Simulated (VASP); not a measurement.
# C29N2 (a cell with a defect) in VASP: notebook, part 2 of 3

VASP 6.6.1. Earlier steps stand in the parts before.

## 3. Single point, HSE06, collinear spin

POSCAR

```
C29N2
1.0
   -3.5715817600      3.5715817600      3.5715817600
    3.5715817600     -3.5715817600      3.5715817600
    3.5715817600      3.5715817600     -3.5715817600
C N
29 2
Direct
   -0.0001207480     -0.0002892690      0.4995139220
    0.0042418820      0.2579697720      0.2579014360
    0.0001725160      0.5000041060     -0.0004864480
   -0.0062889220      0.7497216150      0.7516423090
    0.2581387440      0.0040736020      0.2579019120
    0.2552151820      0.2550465250     -0.0017545960
    0.2458536430      0.4995815490      0.7411245690
    0.2424708950      0.7436831040      0.4995132160
    0.5001725730      0.0000039670     -0.0004864530
    0.4997502380      0.2456853270      0.7411245860
    0.4977610030      0.7414130380      0.2473846010
    0.7498899650     -0.0064572450      0.7516423480
    0.7438514740      0.2423023850      0.4995132350
    0.7415817340      0.4975926380      0.2473846330
    0.7564832250      0.7563145020      0.0007826260
    0.0087970950      0.0086284050      0.2601153590
    0.0061054530      0.2570128450      0.0052241990
   -0.0046683180      0.4987888100      0.7493118470
   -0.0058427420      0.7494541390      0.4995128000
    0.2571810920      0.0059366090      0.0052240230
    0.2481959920      0.2480278340      0.7389131810
    0.2491589180      0.7453647230      0.2497151950
    0.4989573870     -0.0048365720      0.7493121230
    0.4955109390      0.4953420860      0.2230507900
    0.5003940110      0.7513011700     -0.0061987450
    0.7496225220     -0.0060116420      0.4995127440
    0.7455331430      0.2489905610      0.2497150830
    0.7514698000      0.5002253740     -0.0061989150
    0.7719761830      0.7718080880      0.7759804420
    0.2294132900      0.5029743640      0.4995125450
    0.5031433370      0.2292438900      0.4995126920
```

INCAR.step1

```
SYSTEM = C29N2
ALGO = Normal
EDIFF = 1E-5
ENCUT = 520
GGA = PE
ISIF = 2
ISMEAR = -1
ISPIN = 2
LASPH = .True.
LCHARG = .False.
LORBIT = 11
LREAL = Auto
LUSENCCL = .False.
LWAVE = .True.
MAGMOM = 0 0 0 -0.01 0 0 0 0 0 0 -0.01 -0.01 0 -0.01 0 0.04 0.02 0 0.01 0.02 0.04 0 0 0.21 0.02 0.01 0 0.02 0.21 0.01 0.01
NBANDS = 88
NELECT = 127.0
NELM = 150
NUPDOWN = 1.0
PREC = Accurate
SIGMA = 0.01
```

INCAR.step2

```
SYSTEM = C29N2
ALGO = Normal
EDIFF = 1E-6
ENCUT = 520
GGA = PE
HFSCREEN = 0.2079
ISIF = 2
ISMEAR = -1
ISPIN = 2
ISTART = 1
LASPH = .True.
LCHARG = .False.
LHFCALC = .True.
LORBIT = 11
LREAL = Auto
LUSENCCL = .False.
LWAVE = .False.
MAGMOM = 0 0 0 -0.01 0 0 0 0 0 0 -0.01 -0.01 0 -0.01 0 0.04 0.02 0 0.01 0.02 0.04 0 0 0.21 0.02 0.01 0 0.02 0.21 0.01 0.01
NBANDS = 88
NELECT = 127.0
NELM = 150
NUPDOWN = 1.0
PREC = Accurate
PRECFOCK = Fast
SIGMA = 0.01
```

KPOINTS

```
k-points
0
Gamma
  1 1 1
  0 0 0
```

Potentials or basis: VASP PAW PBE potentials, release 64 (C, N).

The run is started by

```
cat potpaw_PBE.64/C/POTCAR potpaw_PBE.64/N/POTCAR > POTCAR
cp INCAR.step1 INCAR
mpirun -np 1 vasp_gam > vasp.out
cp INCAR.step2 INCAR
mpirun -np 1 vasp_gam > vasp.out
```

OUTCAR:

```text
SYSTEM = C29N2
   EDIFF = 1E-6
   ENCUT = 520
   GGA = PE
   HFSCREEN = 0.2079
   ISIF = 2
   ISMEAR = -1
   ISPIN = 2
   ISTART = 1
   LASPH = .True.
   LHFCALC = .True.
   LORBIT = 11
   LREAL = Auto
   NELECT = 127.0
   NELM = 150
   NUPDOWN = 1.0
   PREC = Accurate
   PRECFOCK = Fast

 ion  position               nearest neighbor table
   1  1.000  1.000  0.500-  16 1.52  21 1.52  19 1.54  26 1.54
   2  0.004  0.258  0.258-  30 1.47  16 1.56  17 1.57  27 1.57
   3  0.000  0.500  1.000-  28 1.53  17 1.53  22 1.54  18 1.54
   4  0.994  0.750  0.752-  29 1.47  18 1.55  19 1.56  20 1.60
   5  0.258  0.004  0.258-  31 1.47  16 1.56  20 1.57  22 1.57
   6  0.255  0.255  0.998-  24 1.46  20 1.56  17 1.56  21 1.58
[... 15 lines left out ...]
  22  0.249  0.745  0.250-   3 1.54  11 1.55   8 1.56   5 1.57
  23  0.499  0.995  0.749-   9 1.54  12 1.55   8 1.56  10 1.57
  24  0.496  0.495  0.223-   6 1.46  14 1.47  11 1.47
  25  0.500  0.751  0.994-   9 1.53  15 1.56   7 1.57  11 1.60
  26  0.750  0.994  0.500-   1 1.54  13 1.55  11 1.56  12 1.56
  27  0.746  0.249  0.250-   9 1.54  14 1.55  13 1.56   2 1.57
  28  0.751  0.500  0.994-   3 1.53  15 1.56  10 1.57  14 1.60
  29  0.772  0.772  0.776-  15 1.46  12 1.47   4 1.47
  30  0.229  0.503  0.500-   8 1.46   2 1.47   7 1.47
  31  0.503  0.229  0.500-  13 1.46   5 1.47  10 1.47

  LATTYP: Found a body centered cubic cell.
 ALAT       =     7.1431635200

  Lattice vectors:

 A1 = (  -3.5715817600,   3.5715817600,   3.5715817600)
 A2 = (   3.5715817600,  -3.5715817600,   3.5715817600)
 A3 = (   3.5715817600,   3.5715817600,  -3.5715817600)

Analysis of symmetry for initial positions (statically):
=====================================================================
 Subroutine PRICEL returns:
 Original cell was already a primitive cell.

 Routine SETGRP: Setting up the symmetry group for a
 body centered cubic supercell.

 Subroutine GETGRP returns: Found  4 space group operations
 (whereof  1 operations were pure point group operations)
 out of a pool of 48 trial point group operations.

The static configuration has the point symmetry C_1 .
 The point group associated with its full space group is C_2v.

Analysis of symmetry for dynamics (positions and initial velocities):
=====================================================================
 Subroutine PRICEL returns:
 Original cell was already a primitive cell.

 Routine SETGRP: Setting up the symmetry group for a
 body centered cubic supercell.

 Subroutine GETGRP returns: Found  4 space group operations
 (whereof  1 operations were pure point group operations)
 out of a pool of 48 trial point group operations.

The dynamic configuration has the point symmetry C_1 .
 The point group associated with its full space group is C_2v.

Analysis of structural, dynamic, and magnetic symmetry:
=====================================================================
 Subroutine PRICEL returns:
 Original cell was already a primitive cell.

 Routine SETGRP: Setting up the symmetry group for a
 body centered cubic supercell.

 Subroutine GETGRP returns: Found  4 space group operations
 (whereof  1 operations were pure point group operations)
 out of a pool of 48 trial point group operations.

The overall configuration has the point symmetry C_1 .
[... 153 lines left out ...]
     AMIX     =   0.40;   BMIX     =  1.00
     AMIX_MAG =   1.60;   BMIX_MAG =  1.00
  volume/ion in A,a.u.               =       5.88        39.67
  Fermi-wavevector in a.u.,A,eV,Ry     =   1.451428  2.742801 28.662619  2.106643
  Thomas-Fermi vector in A             =   2.568926
   LORBIT       =     11    0 simple, 1 ext, 2 COOP (PROOUT), +10 PAW based schemes
   GGA     = PE    functional components
   LHFCALC =     T    Hartree Fock is set to
   PRECFOCK=fast      Normal, Fast or Accurate (Low or Medium for compatibility)
   ENCUT4O =  -1.0   cutoff for four orbital integrals eV
   NKREDX  =     1    reduce k-point grid by
   NKREDY  =     1    reduce k-point grid by
   NKREDZ  =     1    reduce k-point grid by
   AEXX    =    0.2500 exact exchange contribution
   HFSCREEN=    0.2079 screening length (either q_TF or 0.3 A-1)
   HFSCREENC=   0.2079 screening length for correlation (either q_TF or 0.3 A-1)
   ENCUTFOCK=  -1.0 apply spherical cutoff to Coloumb kernel
   IVDW    =     0    specifies the selected vdW correction
   LEPSILON=     F    determine dielectric tensor
   LRPA    =     F    only Hartree local field effects (RPA)
 spin polarized calculation
  energy-cutoff  :      520.00
  volume of cell :      182.24
 maximum number of plane-waves:      2461
 NGX is ok and might be reduce to    48
  NGX = 24; NGY = 24; NGZ = 24

 number of electron     127.0000004 magnetization       1.0000000

 Free energy of the ion-electron system (eV)
  ---------------------------------------------------
  ext. energy  EPLUGINS =         0.00000000
  ---------------------------------------------------
  free energy    TOTEN  =      -307.16963039 eV

  energy without entropy =     -307.16963039  energy(sigma->0) =     -307.16963039

 E-fermi :  11.0079     XC(G=0): -10.6793

 val. band max:       10.7200846693   @ k =   0.0000   0.0000   0.0000
 cond. band min:      12.7730884931   @ k =   0.0000   0.0000   0.0000
 fundamental gap:      2.0530038239
 Fermi energy:        10.7471705514

 spin component 1

 k-point     1 :       0.0000    0.0000    0.0000
  band No.  band energies     occupation
      1     -15.3852      1.00000
      2     -12.9343      1.00000
      3     -11.8172      1.00000
      4     -10.5856      1.00000
      5     -10.4619      1.00000
      6     -10.4177      1.00000
[... 67 lines left out ...]
     74      17.4435      0.00000
     75      17.5074      0.00000
 Fermi energy:        11.0078574015

 spin component 2

 k-point     1 :       0.0000    0.0000    0.0000
  band No.  band energies     occupation
      1     -15.3557      1.00000
      2     -12.9197      1.00000
      3     -11.7585      1.00000
      4     -10.5554      1.00000
      5     -10.4437      1.00000
      6     -10.4131      1.00000
[... 67 lines left out ...]
     74      17.4748      0.00000
     75      17.5198      0.00000
 [bands above 75 left out]

------------------------ aborting loop because EDIFF is reached ----------------------------------------

  FORCE on cell =-STRESS in cart. coord.  units (eV):
  Direction    XX          YY          ZZ          XY          YZ          ZX
  --------------------------------------------------------------------------------------
  -------------------------------------------------------------------------------------
  Total        5.5354108      5.5354108      6.4262475     -4.7726099      0.0000000      0.0000000
  in kB       48.6652167     48.6652167     56.4971126    -41.9589619      0.0000000      0.0000000
  external PRESSURE =      51.2758486 kB  Pullay stress =       0.0000000 kB

 VOLUME and BASIS-vectors are now :
 -----------------------------------------------------------------------------
  energy-cutoff  :      520.00
  volume of cell :      182.24
      direct lattice vectors                 reciprocal lattice vectors
    -3.571581760  3.571581760  3.571581760     0.000000000  0.139993995  0.139993995
     3.571581760 -3.571581760  3.571581760     0.139993995  0.000000000  0.139993995
     3.571581760  3.571581760 -3.571581760     0.139993995  0.139993995  0.000000000

 POSITION                                       TOTAL-FORCE (eV/Angst)
 -----------------------------------------------------------------------------------
      1.78345      1.78466      5.35764         0.000000      0.000000     -0.454706
      1.82733      0.01491      0.01539         0.356653     -0.161616      0.031164
      5.35503      1.78465     -1.78342         0.000000      0.000000      0.179577
      1.81312      3.55598      3.54226         0.181340      0.508823      0.645578
      0.01370      1.82853      0.01540        -0.161616      0.356653      0.031164
      3.56471      3.56592     -1.74287         0.386686      0.386686     -1.044515
[... 23 lines left out ...]
      2.76110      0.80700      0.83173        -0.027618      0.027618     -0.507417
      0.80580      2.76230      0.83173         0.027618     -0.027618     -0.507417
 -----------------------------------------------------------------------------------
    total drift:                                0.000031      0.000448     -0.042490

  FREE ENERGIE OF THE ION-ELECTRON SYSTEM (eV)
  ---------------------------------------------------
  free  energy   TOTEN  =      -307.1696303904 eV

  energy  without entropy=     -307.1696303904  energy(sigma->0) =     -307.16963039

 total charge

# of ion       s       p       d       tot
------------------------------------------
    1        0.839   1.787   0.000   2.626
    2        0.822   1.706   0.000   2.528
    3        0.838   1.779   0.000   2.617
    4        0.828   1.749   0.000   2.577
    5        0.822   1.706   0.000   2.528
    6        0.831   1.759   0.000   2.589
[... 23 lines left out ...]
   30        1.201   2.747   0.000   3.948
   31        1.201   2.747   0.000   3.948
--------------------------------------------------
tot         26.443  56.257   0.000  82.700

 magnetization (x)

# of ion       s       p       d       tot
------------------------------------------
    1       -0.001   0.002   0.000   0.001
    2       -0.001  -0.001   0.000  -0.002
    3       -0.001   0.001   0.000  -0.000
    4       -0.002  -0.012   0.000  -0.014
    5       -0.001  -0.001   0.000  -0.002
    6       -0.002  -0.007   0.000  -0.009
[... 23 lines left out ...]
   30        0.000   0.008   0.000   0.008
   31        0.000   0.008   0.000   0.008
--------------------------------------------------
tot          0.060   0.609   0.000   0.669
```

It took 4.3 min on 1 × NVIDIA H100 80GB with 1 thread of AMD EPYC 7R13 (Zen 3), shared host; peak memory 1.3 GiB.

Results:

| Property | Result |
| --- | --- |
| Free energy | -307.1696 eV |
| Largest force | 1.472 eV/Å |
| Net moment | 1.00 μB per cell |
| Site moments | C +0.00, -0.00, -0.01, +0.04, +0.03, +0.01, +0.26 (each value once); N +0.01 μB |
| Valence electrons inside the program's atomic spheres | C 2.63, 2.53, 2.62, 2.58, 2.59, 2.54, 2.56, 2.66 (each value once); N 3.95 |

Forces on the atoms (eV/Å):
```
C    0.000  0.000 -0.455
C    0.357 -0.162  0.031
C    0.000  0.000  0.180
C    0.181  0.509  0.646
C   -0.162  0.357  0.031
C    0.387  0.387 -1.045
C    0.162 -0.357  0.031
C   -0.126  0.126 -0.056
C    0.000  0.000  0.180
C   -0.357  0.162  0.031
C   -0.181 -0.509  0.646
C    0.509  0.181  0.646
C    0.126 -0.126 -0.056
C   -0.509 -0.181  0.646
C   -0.387 -0.387 -1.045
C   -0.152 -0.152  0.276
C   -0.302 -0.538 -0.324
C   -0.122  0.003 -0.140
C    0.084 -0.084 -0.071
C   -0.538 -0.302 -0.324
C    0.152  0.152  0.276
C    0.122 -0.003 -0.140
C    0.003 -0.122 -0.140
C    0.747  0.747  1.025
C    0.538  0.302 -0.324
C   -0.084  0.084 -0.071
C   -0.003  0.122 -0.140
C    0.302  0.538 -0.324
C   -0.747 -0.747  1.025
N   -0.028  0.028 -0.507
N    0.028 -0.028 -0.507
```

Caveat: the k points lie up to 1.24 Å⁻¹ apart; the cell carries a net charge on a neutralising background, which shifts energy and pressure; the cell is charged against a uniform background, so pressure and absolute levels hang on convention; the PAW data sets were made with another functional, which shifts forces and pressure a little; the total moment is fixed, so each spin has its own Fermi level.

[end of part 2 of 3]
